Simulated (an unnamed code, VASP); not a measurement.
# ZnSnO3 in two plane-wave programs

Wanted: the spread between two codes on one cell, functional and k mesh. The cell is taken from a series of runs on this material, whose earlier steps may have relaxed, scaled, displaced or heated it; both programs get it as it stands.

Calculated with the unnamed code; plane waves, with VASP 6.6.1 beside it; PBE.

**1. The starting structure**

The structure is trigonal, space group R3c (No. 161). The conventional cell has a = 5.351 Å, b = 5.351 Å, c = 14.224 Å, α = 90.00°, β = 90.00°, γ = 120.00°. Nearest to Sn lie 6 O at 2.07 to 2.13 Å. Nearest to Zn lie 6 O at 2.03 to 2.36 Å. O has 2 Zn at 2.03 to 2.36 Å and 2 Sn at 2.07 to 2.13 Å nearest. Farther neighbours and most contacts between anions are not listed.

As a file:

```
Sn Zn O
1.0
     2.67545    1.54467    4.74148
    -2.67545    1.54467    4.74148
     0.00000   -3.08934    4.74148
Sn Zn O
2 2 6
Direct
  0.50184 0.50184 0.50184
  0.00184 0.00184 0.00184
  0.78407 0.78407 0.78407
  0.28407 0.28407 0.28407
  0.39277 0.10711 0.71281
  0.71281 0.39277 0.10711
  0.10711 0.71281 0.39277
  0.21281 0.60711 0.89277
  0.60711 0.89277 0.21281
  0.89277 0.21281 0.60711
```

**2. VASP: dielectric response, PBE**

The response to a field tests empty states and converges slowly with the mesh.

Lines of VASP's logs that name or quote its potential files are left out.

Contents of INCAR:

```
SYSTEM = ZnSnO3
PREC = Accurate
ENCUT = 520
EDIFF = 1E-08
NELM = 120
ISMEAR = 0
SIGMA = 0.01
LREAL = .FALSE.
ALGO = Normal
GGA = PE
NBANDS = 54
LORBIT = 11
LWAVE = .FALSE.
LCHARG = .FALSE.
ISIF = 2
LEPSILON = .TRUE.
LASPH = .TRUE.
GGA_COMPAT = .FALSE.
EFERMI = MIDGAP
KPAR = 2
```

Contents of POSCAR:

```
ZnSnO3
1.0
    2.6754450381      1.5446689129      4.7414820938
   -2.6754450381      1.5446689129      4.7414820938
    0.0000000000     -3.0893378259      4.7414820938
Sn Zn O
2 2 6
Direct
    0.5018440000      0.5018440000      0.5018440000
    0.0018440000      0.0018440000      0.0018440000
    0.7840720000      0.7840720000      0.7840720000
    0.2840720000      0.2840720000      0.2840720000
    0.3927690000      0.1071060000      0.7128080000
    0.7128080000      0.3927690000      0.1071060000
    0.1071060000      0.7128080000      0.3927690000
    0.2128080000      0.6071060000      0.8927690000
    0.6071060000      0.8927690000      0.2128080000
    0.8927690000      0.2128080000      0.6071060000
```

Contents of KPOINTS:

```
Automatic mesh
0
Gamma
5 5 5
0 0 0
```

Potentials, in the order of the species: Sn_d, Zn and O (PBE family, release 64).

Launch:

```bash
> mpirun -np 2 vasp_std
```

Numbers of over 12 decimals in the logs are rounded to 6 here.

Log:

```text
[banner, memory and clock lines left out]
running    2 mpi-ranks, on    1 nodes
 distrk:  each k-point on    1 cores,    2 groups
 distr:  one band on    1 cores,    1 groups

 POSCAR found type information on POSCAR SnZnO
 POSCAR found :  3 types and      10 ions
 LDA part: xc-table for (Slater+PW92), standard interpolation
 POSCAR, INCAR and KPOINTS ok, starting setup
 FFT: planning ... GRIDC
 FFT: planning ... GRID_SOFT
 FFT: planning ... GRID
 WAVECAR not read
 entering main loop
       N       E                     dE             d eps       ncg     rms          rms(c)
DAV:   1     0.121684943777E+04    0.12168E+04   -0.41184E+04  2168   0.250E+03
DAV:   2     0.181482647349E+03   -0.10354E+04   -0.98643E+03  2100   0.702E+02
DAV:   3    -0.458590932485E+02   -0.22734E+03   -0.22221E+03  2208   0.261E+02
DAV:   4    -0.634070941367E+02   -0.17548E+02   -0.17315E+02  2522   0.785E+01
DAV:   5    -0.638969177227E+02   -0.48982E+00   -0.48794E+00  2408   0.139E+01    0.200E+01
DAV:   6    -0.540670948365E+02    0.98298E+01   -0.27903E+01  3828   0.932E+01    0.922E+00
DAV:   7    -0.548935539786E+02   -0.82646E+00   -0.10054E+01  2268   0.166E+01    0.627E+00
DAV:   8    -0.549337138893E+02   -0.40160E-01   -0.23714E+00  3172   0.130E+01    0.277E+00
DAV:   9    -0.547465424801E+02    0.18717E+00   -0.68762E-01  3552   0.120E+01    0.415E-01
DAV:  10    -0.547551797849E+02   -0.86373E-02   -0.10485E-01  2422   0.255E+00    0.161E-01
DAV:  11    -0.547558275511E+02   -0.64777E-03   -0.63370E-03  2992   0.102E+00    0.131E-01
DAV:  12    -0.547558706300E+02   -0.43079E-04   -0.15735E-03  2792   0.548E-01    0.544E-02
DAV:  13    -0.547558747736E+02   -0.41436E-05   -0.34688E-04  2848   0.290E-01    0.114E-02
DAV:  14    -0.547558821573E+02   -0.73837E-05   -0.70429E-05  2436   0.503E-02    0.572E-03
DAV:  15    -0.547558819526E+02    0.20471E-06   -0.36539E-06  3072   0.113E-02    0.215E-03
DAV:  16    -0.547558819562E+02   -0.36016E-08   -0.39363E-07  2766   0.789E-03    0.109E-03
DAV:  17    -0.547558819769E+02   -0.20704E-07   -0.63615E-08  2104   0.297E-03    0.740E-04
DAV:  18    -0.547558819773E+02   -0.38926E-09   -0.16687E-08  1464   0.190E-03
   1 F= -.54755882E+02 E0= -.54755882E+02  d E =0.000000E+00
 Linear response reoptimize wavefunctions to high precision
DAV:   1    -0.547558820010E+02   -0.23692E-07   -0.33296E-08  2110   0.856E-04
DAV:   2    -0.547558820012E+02   -0.17826E-09   -0.98163E-10  1338   0.203E-04
DAV:   3    -0.547558820009E+02    0.23101E-09   -0.19386E-10  1332   0.871E-05
 Linear response G [H, r] |phi>, progress :
  Direction:   1
       N       E                     dE             d eps       ncg     rms
RMM:   1    -0.248674909521E+03   -0.24867E+03    0.15276E+03  2704   0.302E+02
RMM:   2    -0.256868121439E+03   -0.81932E+01   -0.17719E+02  3810   0.765E+01
RMM:   3    -0.259724450079E+03   -0.28563E+01   -0.13817E+01  4104   0.182E+01
RMM:   4    -0.259845799501E+03   -0.12135E+00   -0.95570E-01  4136   0.434E+00
RMM:   5    -0.259847598742E+03   -0.17992E-02   -0.14169E-01  4324   0.124E+00
RMM:   6    -0.259846338016E+03    0.12607E-02   -0.51117E-02  4382   0.398E-01
RMM:   7    -0.259843066873E+03    0.32711E-02   -0.92177E-03  4463   0.136E-01
RMM:   8    -0.259842424867E+03    0.64201E-03   -0.15826E-03  4494   0.497E-02
RMM:   9    -0.259842471929E+03   -0.47062E-04   -0.19277E-03  4597   0.231E-02
RMM:  10    -0.259842247789E+03    0.22414E-03    0.44768E-04  4677   0.138E-02
RMM:  11    -0.259842371227E+03   -0.12344E-03   -0.97680E-04  4781   0.108E-02
RMM:  12    -0.259842399586E+03   -0.28359E-04   -0.85765E-04  4767   0.995E-03
RMM:  13    -0.259842469576E+03   -0.69990E-04   -0.19097E-03  4810   0.967E-03
RMM:  14    -0.259842410786E+03    0.58789E-04   -0.64334E-04  4719   0.960E-03
RMM:  15    -0.259842485201E+03   -0.74414E-04   -0.16780E-03  4711   0.957E-03
 Linear response G [H, r] |phi>, progress :
  Direction:   2
       N       E                     dE             d eps       ncg     rms
RMM:   1    -0.248360084854E+03   -0.24836E+03    0.15566E+03  2719   0.304E+02
RMM:   2    -0.257924857903E+03   -0.95648E+01   -0.17585E+02  3823   0.768E+01
RMM:   3    -0.261293352146E+03   -0.33685E+01   -0.13166E+01  4106   0.177E+01
RMM:   4    -0.261394083637E+03   -0.10073E+00   -0.60690E-01  4127   0.423E+00
RMM:   5    -0.261425114970E+03   -0.31031E-01   -0.10636E-01  4332   0.127E+00
RMM:   6    -0.261424049032E+03    0.10659E-02   -0.11761E-02  4370   0.415E-01
RMM:   7    -0.261423414968E+03    0.63406E-03    0.52649E-03  4453   0.141E-01
RMM:   8    -0.261424045246E+03   -0.63028E-03    0.22259E-04  4499   0.518E-02
RMM:   9    -0.261424090064E+03   -0.44818E-04    0.12196E-05  4584   0.227E-02
RMM:  10    -0.261424076543E+03    0.13521E-04    0.11473E-04  4676   0.132E-02
RMM:  11    -0.261424112185E+03   -0.35642E-04    0.39981E-04  4781   0.103E-02
RMM:  12    -0.261424103523E+03    0.86616E-05   -0.59965E-05  4763   0.958E-03
[...]
RMM:   6    -0.261398696640E+03   -0.15298E-02   -0.85496E-03  4357   0.393E-01
RMM:   7    -0.261398872526E+03   -0.17589E-03   -0.12785E-03  4420   0.136E-01
RMM:   8    -0.261398875963E+03   -0.34371E-05   -0.72393E-05  4439   0.504E-02
RMM:   9    -0.261398895684E+03   -0.19721E-04   -0.11088E-04  4550   0.234E-02
[...]
RMM:  13    -0.140331545962E+01    0.61174E-08   -0.18580E-06  3224   0.486E-04
RMM:  14    -0.140331546390E+01   -0.42753E-08   -0.12547E-06  3224   0.487E-04
 change of polarisation eV/A/(eV/A) component  2 :    -0.173     2.807    -0.256
 dielectric tensor                  component  2 :    -0.266     5.320    -0.394
 Linear response to external field (no local field effect), progress :
  Direction:   3
       N       E                     dE             d eps       ncg     rms          rms(c)
RMM:   1    -0.687029040484E+00   -0.68703E+00    0.50198E-01  2757   0.854E+00
RMM:   2    -0.134596311301E+01   -0.65893E+00   -0.22769E-01  3959   0.215E+00
RMM:   3    -0.135508317147E+01   -0.91201E-02   -0.11928E-02  4188   0.412E-01
RMM:   4    -0.135548434248E+01   -0.40117E-03   -0.10400E-03  4284   0.103E-01
RMM:   5    -0.135552099744E+01   -0.36655E-04   -0.84627E-05  4312   0.315E-02
RMM:   6    -0.135552395463E+01   -0.29572E-05   -0.14824E-05  4347   0.100E-02
RMM:   7    -0.135552470170E+01   -0.74707E-06   -0.20154E-06  4413   0.357E-03
RMM:   8    -0.135552477970E+01   -0.78001E-07   -0.75705E-07  4401   0.141E-03
RMM:   9    -0.135552480959E+01   -0.29898E-07   -0.56149E-07  4389   0.761E-04
RMM:  10    -0.135552480251E+01    0.70889E-08   -0.10518E-06  4032   0.559E-04
RMM:  11    -0.135552480807E+01   -0.55666E-08   -0.92757E-07  3479   0.500E-04
RMM:  12    -0.135552480025E+01    0.78268E-08   -0.52734E-07  3280   0.484E-04
RMM:  13    -0.135552480862E+01   -0.83723E-08   -0.32055E-07  3253   0.479E-04
RMM:  14    -0.135552480384E+01    0.47755E-08   -0.76739E-07  3224   0.478E-04
 change of polarisation eV/A/(eV/A) component  3 :    -0.130    -0.257     2.711
 dielectric tensor                  component  3 :    -0.200    -0.395     5.173
 Linear response to external field, progress :
  Direction:   1
       N       E                     dE             d eps       ncg     rms          rms(c)
RMM:   1    -0.729515763182E+00   -0.72952E+00    0.35905E-01  9145   0.860E+00
RMM:   2    -0.137751687967E+01   -0.64800E+00   -0.21252E-01 13161   0.218E+00    0.188E+00
RMM:   3    -0.137207322642E+01    0.54437E-02   -0.67571E-02 13877   0.102E+00    0.110E+00
RMM:   4    -0.138862038438E+01   -0.16547E-01   -0.95539E-03 13456   0.509E-01    0.571E-01
RMM:   5    -0.142910117882E+01   -0.40481E-01   -0.44576E-03 13747   0.375E-01    0.719E-02
RMM:   6    -0.143097753371E+01   -0.18764E-02   -0.93975E-04 13831   0.101E-01    0.370E-02
RMM:   7    -0.143237048825E+01   -0.13930E-02   -0.26600E-05 13748   0.334E-02    0.118E-02
RMM:   8    -0.143279237048E+01   -0.42188E-03    0.10941E-04 13582   0.151E-02    0.514E-03
RMM:   9    -0.143288818311E+01   -0.95813E-04   -0.20803E-05 13735   0.639E-03    0.974E-04
RMM:  10    -0.143292587619E+01   -0.37693E-04   -0.99319E-06 14181   0.192E-03    0.244E-04
RMM:  11    -0.143292138946E+01    0.44867E-05    0.85664E-06 15096   0.919E-04    0.841E-05
RMM:  12    -0.143292107566E+01    0.31380E-06   -0.19119E-06 15243   0.592E-04    0.407E-05
RMM:  13    -0.143292039976E+01    0.67590E-06    0.45684E-06 13347   0.514E-04    0.105E-05
RMM:  14    -0.143292110355E+01   -0.70379E-06   -0.51125E-06 11598   0.486E-04    0.338E-06
 change of polarisation eV/A/(eV/A) component  1 :     2.701     0.000    -0.000
 dielectric tensor                  component  1 :     5.157     0.000    -0.000
 Linear response to external field, progress :
  Direction:   2
       N       E                     dE             d eps       ncg     rms          rms(c)
RMM:   1    -0.725631856411E+00   -0.72563E+00    0.39789E-01  5675   0.860E+00
RMM:   2    -0.137729531182E+01   -0.65166E+00   -0.21240E-01  8157   0.218E+00    0.188E+00
RMM:   3    -0.137200889147E+01    0.52864E-02   -0.66851E-02  8587   0.102E+00    0.110E+00
RMM:   4    -0.138870366323E+01   -0.16695E-01   -0.10234E-02  8325   0.508E-01    0.571E-01
RMM:   5    -0.142921444256E+01   -0.40511E-01   -0.55924E-03  8506   0.375E-01    0.718E-02
RMM:   6    -0.143096664745E+01   -0.17522E-02   -0.10103E-03  8543   0.100E-01    0.369E-02
RMM:   7    -0.143237235322E+01   -0.14057E-02   -0.73910E-05  8503   0.335E-02    0.117E-02
RMM:   8    -0.143279889149E+01   -0.42654E-03    0.47762E-05  8422   0.150E-02    0.514E-03
RMM:   9    -0.143288927493E+01   -0.90383E-04   -0.34226E-05  8520   0.639E-03    0.971E-04
RMM:  10    -0.143292535455E+01   -0.36080E-04   -0.49418E-06  8748   0.191E-03    0.250E-04
RMM:  11    -0.143292184812E+01    0.35064E-05   -0.51559E-06  9277   0.922E-04    0.763E-05
RMM:  12    -0.143292042598E+01    0.14221E-05   -0.32923E-07  9382   0.589E-04    0.380E-05
RMM:  13    -0.143292097821E+01   -0.55223E-06   -0.81176E-06  8234   0.510E-04    0.847E-06
 change of polarisation eV/A/(eV/A) component  2 :    -0.075     2.701     0.000
 dielectric tensor                  component  2 :    -0.116     5.157     0.000
 Linear response to external field, progress :
  Direction:   3
       N       E                     dE             d eps       ncg     rms          rms(c)
RMM:   1    -0.687029040489E+00   -0.68703E+00    0.50198E-01  2757   0.854E+00
RMM:   2    -0.134599036574E+01   -0.65896E+00   -0.22796E-01  3959   0.215E+00    0.181E+00
RMM:   3    -0.134945284149E+01   -0.34625E-02   -0.20858E-02  4117   0.652E-01    0.107E+00
RMM:   4    -0.140434242012E+01   -0.54890E-01   -0.13638E-02  4134   0.584E-01    0.969E-02
RMM:   5    -0.141048374013E+01   -0.61413E-02   -0.60433E-04  3875   0.144E-01    0.515E-02
RMM:   6    -0.141294379008E+01   -0.24600E-02   -0.12800E-04  3901   0.657E-02    0.109E-02
RMM:   7    -0.141358614132E+01   -0.64235E-03   -0.12610E-05  4185   0.200E-02    0.464E-03
RMM:   8    -0.141378891843E+01   -0.20278E-03   -0.28898E-06  3921   0.765E-03    0.827E-04
RMM:   9    -0.141382133357E+01   -0.32415E-04   -0.70686E-07  4349   0.281E-03    0.441E-04
RMM:  10    -0.141383857183E+01   -0.17238E-04    0.10453E-07  4144   0.116E-03    0.176E-04
RMM:  11    -0.141383518492E+01    0.33869E-05    0.10932E-06  4458   0.711E-04    0.837E-05
RMM:  12    -0.141383585794E+01   -0.67301E-06    0.16125E-06  4297   0.539E-04    0.317E-05
RMM:  13    -0.141383565714E+01    0.20079E-06    0.29145E-06  3733   0.483E-04    0.150E-05
RMM:  14    -0.141383564347E+01    0.13669E-07    0.19050E-06  3217   0.468E-04    0.539E-06
 change of polarisation eV/A/(eV/A) component  3 :    -0.130    -0.256     2.661
 dielectric tensor                  component  3 :    -0.200    -0.393     5.096
 Born effective charges drift removed
```

From OUTCAR (step 2):

```text
ion  position               nearest neighbor table
   1  0.502  0.502  0.502-   9 2.07   8 2.07  10 2.07   5 2.13   6 2.13   7 2.13   4 3.10   3 3.17
                             3 3.17   3 3.17
   2  0.002  0.002  0.002-   5 2.07   7 2.07   6 2.07   9 2.13  10 2.13   8 2.13   3 3.10   4 3.17
                             4 3.17   4 3.17
   3  0.784  0.784  0.784-   6 2.03   7 2.03   5 2.03  10 2.36   9 2.36   8 2.36   2 3.10   1 3.17
                             1 3.17   1 3.17
   4  0.284  0.284  0.284-  10 2.03   8 2.03   9 2.03   6 2.36   5 2.36   7 2.36   1 3.10   2 3.17
                             2 3.17   2 3.17
   5  0.393  0.107  0.713-   3 2.03   2 2.07   1 2.13   4 2.36
   6  0.713  0.393  0.107-   3 2.03   2 2.07   1 2.13   4 2.36
   7  0.107  0.713  0.393-   3 2.03   2 2.07   1 2.13   4 2.36
   8  0.213  0.607  0.893-   4 2.03   1 2.07   2 2.13   3 2.36
   9  0.607  0.893  0.213-   4 2.03   1 2.07   2 2.13   3 2.36
  10  0.893  0.213  0.607-   4 2.03   1 2.07   2 2.13   3 2.36

  LATTYP: Found a trigonal (rhomboedric) cell.
 ALAT       =     5.6591218973
 COS(alpha) =     0.5529830763

 Subroutine GETGRP returns: Found  6 space group operations
 (whereof  3 operations were pure point group operations)

The static configuration has the point symmetry C_3 .
 The point group associated with its full space group is C_3v.

 Found     19 irreducible k-points:

   k-points           NKPTS =     19   k-points in BZ     NKDIM =     19   number of bands    NBANDS=     54

   dimension x,y,z NGX =    42 NGY =   42 NGZ =   42
   dimension x,y,z NGXF=    84 NGYF=   84 NGZF=   84

   ENCUT  =  520.0 eV  38.22 Ry    6.18 a.u.  10.52 10.52 10.52*2*pi/ulx,y,z

   NELECT =      88.0000    total number of electrons

 k-points in reciprocal lattice and weights: Automatic mesh
   0.00000000  0.00000000  0.00000000       0.008
   0.20000000  0.00000000  0.00000000       0.048
   0.40000000  0.00000000  0.00000000       0.048
   0.20000000  0.20000000  0.00000000       0.048
   0.40000000  0.20000000  0.00000000       0.096
  -0.40000000  0.20000000  0.00000000       0.096
  -0.20000000  0.20000000  0.00000000       0.048
   0.40000000  0.40000000  0.00000000       0.048
  -0.40000000  0.40000000  0.00000000       0.048
[...]
0.40000000  0.40000000  0.40000000       0.016
  -0.40000000  0.40000000  0.40000000       0.048

 average (electrostatic) potential at core
       1-101.4362       2-101.4362       3 -32.5354       4 -32.5354       5 -69.7279
       6 -69.7279       7 -69.7279       8 -69.7279       9 -69.7279      10 -69.7279

  Total       -0.0665692     -0.0665692     -0.0090799      0.0000000      0.0000000      0.0000000
  in kB       -0.9071663     -0.9071663     -0.1237358      0.0000000      0.0000000      0.0000000
  external PRESSURE =      -0.6460228 kB  Pullay stress =       0.0000000 kB

  energy-cutoff  :      520.00
  volume of cell :      117.57
      direct lattice vectors                 reciprocal lattice vectors
     2.675445038  1.544668913  4.741482094     0.186884796  0.107897987  0.070301506
    -2.675445038  1.544668913  4.741482094    -0.186884796  0.107897987  0.070301506
     0.000000000 -3.089337826  4.741482094     0.000000000 -0.215795974  0.070301506

 POSITION                                       TOTAL-FORCE (eV/Angst)
 -----------------------------------------------------------------------------------
      0.00000     -0.00000      7.13845        -0.000000     -0.000000      0.010550
      0.00000     -0.00000      0.02623        -0.000000     -0.000000      0.010550
      0.00000     -0.00000     11.15299        -0.000000      0.000000     -0.012422
      0.00000     -0.00000      4.04077        -0.000000      0.000000     -0.012422
      0.76428     -1.42996      5.74991         0.014489     -0.000643      0.000624
      0.85625      1.37686      5.74991        -0.006687      0.012869      0.000624
     -1.62052      0.05310      5.74991        -0.007802     -0.012226      0.000624
     -1.05492     -1.49157      8.12066         0.007802     -0.012226      0.000624
     -0.76428      1.65937      8.12066        -0.014489     -0.000643      0.000624
      1.81920     -0.16781      8.12066         0.006687      0.012869      0.000624
 -----------------------------------------------------------------------------------
    total drift:                                0.000000      0.000000     -0.001333

 MACROSCOPIC STATIC DIELECTRIC TENSOR (including local field effects in DFT)
 ------------------------------------------------------
           5.157290     0.000000     0.000000
          -0.000000     5.157290    -0.000000
           0.000000    -0.000000     5.096329
 ------------------------------------------------------

 PIEZOELECTRIC TENSOR (including local field effects)  for field in x, y, z        (C/m^2)
          XX          YY          ZZ          XY          YZ          ZX
  --------------------------------------------------------------------------------
  x     0.00000     0.00000     0.00000     0.02798     0.00000     0.05076
  y     0.02798    -0.02798     0.00000     0.00000     0.05075     0.00000
  z    -0.04115    -0.04115    -0.01553     0.00000     0.00000     0.00000

 BORN EFFECTIVE CHARGES (including local field effects) (in |e|, cummulative output)
 ---------------------------------------------------------------------------------
 ion    1
    1     4.18711     0.33277     0.00000
    2    -0.33277     4.18711    -0.00000
    3     0.00000    -0.00000     4.24362
 ion    2
    1     4.18711    -0.33277     0.00000
    2     0.33277     4.18711    -0.00000
    3     0.00000    -0.00000     4.24362
 ion    3
    1     2.43488    -0.05921    -0.00000
    2     0.05921     2.43488    -0.00000
    3     0.00000    -0.00000     2.21902
 ion    4
    1     2.43488     0.05921     0.00000
    2    -0.05921     2.43488    -0.00000
    3     0.00000    -0.00000     2.21902
 ion    5
    1    -2.03897     0.03489    -0.20213
    2     0.06890    -2.37569    -0.50156
    3    -0.33074    -0.52763    -2.15421
 ion    6
    1    -2.24656    -0.18876     0.53542
    2    -0.15475    -2.16810     0.07573
    3     0.62231    -0.02261    -2.15421
 ion    7
    1    -2.33645     0.10285    -0.33330
    2     0.13686    -2.07821     0.42582
    3    -0.29157     0.55024    -2.15421
 ion    8
    1    -2.33645    -0.10285     0.33330
    2    -0.13686    -2.07821     0.42582
    3     0.29157     0.55024    -2.15421
 ion    9
    1    -2.03897    -0.03489     0.20213
    2    -0.06890    -2.37569    -0.50156
    3     0.33074    -0.52763    -2.15421
 ion   10
    1    -2.24656     0.18876    -0.53542
    2     0.15475    -2.16810     0.07573
    3    -0.62231    -0.02261    -2.15421
```

The dielectric response converges more slowly with the mesh than energies do, so tensor and charges may still move on a finer one.

[end of part 1 of 2]

[Lines on the potential files, build, host, timing and source positions are cut from VASP's logs without a mark.]

[Logs are printed without paths, hosts, clocks, repeated set-up lines and the standing remarks that a program may print on its own settings, such as how far it seeks lower states.]

[Hosts, paths, dates, database ids (printed as entryN), source tags and the programs' standing remarks are cut or masked in the printed files.]

[VASP runs that did not converge can be left out without a line of their own.]
